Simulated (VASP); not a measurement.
```xyz
2
Lattice="0.0000 3.2947 3.2947 3.2947 0.0000 3.2947 3.2947 3.2947 0.0000" Properties=species:S:1:pos:R:3 pbc="T T T"
Mg     0.0000     0.0000     0.0000
Te     1.6474     1.6474     1.6474
```

The numbers are results of vdW-DF2, VASP's PBE PAW potentials (set 64) (plane waves; VASP), not measurements. Settings: 520 eV cut-off, Gaussian smearing of 0.050 eV, potentials Mg Te.

Unless said otherwise, spin-orbit coupling is left out, though it shifts the bands of the heavy elements here.

Task: Give the energies of bands 2 to 7 at the high-symmetry points, in eV from the valence-band maximum.

Result: 
```csv
band,Γ,X,U,L,W
2,0.00,-2.87,-2.65,-3.00,-2.56
3,0.00,-1.07,-1.75,-0.38,-1.69
4,0.00,-1.07,-0.86,-0.38,-1.30
5,2.09,2.97,3.48,3.01,4.60
6,5.42,3.45,5.05,5.53,5.26
7,5.42,9.29,7.59,5.53,6.07
```

The gap is direct, 2.09 eV, from the valence maximum at Γ to the conduction minimum at Γ.

Measured: gap 3.67 eV at 2 K (computed value off by -1.58 eV), as given by arXiv:1206.3780.

The compound is MgTe in the zinc blende structure, whereas wurtzite is the usual form. It was relaxed first, which changed the volume by +8 %.
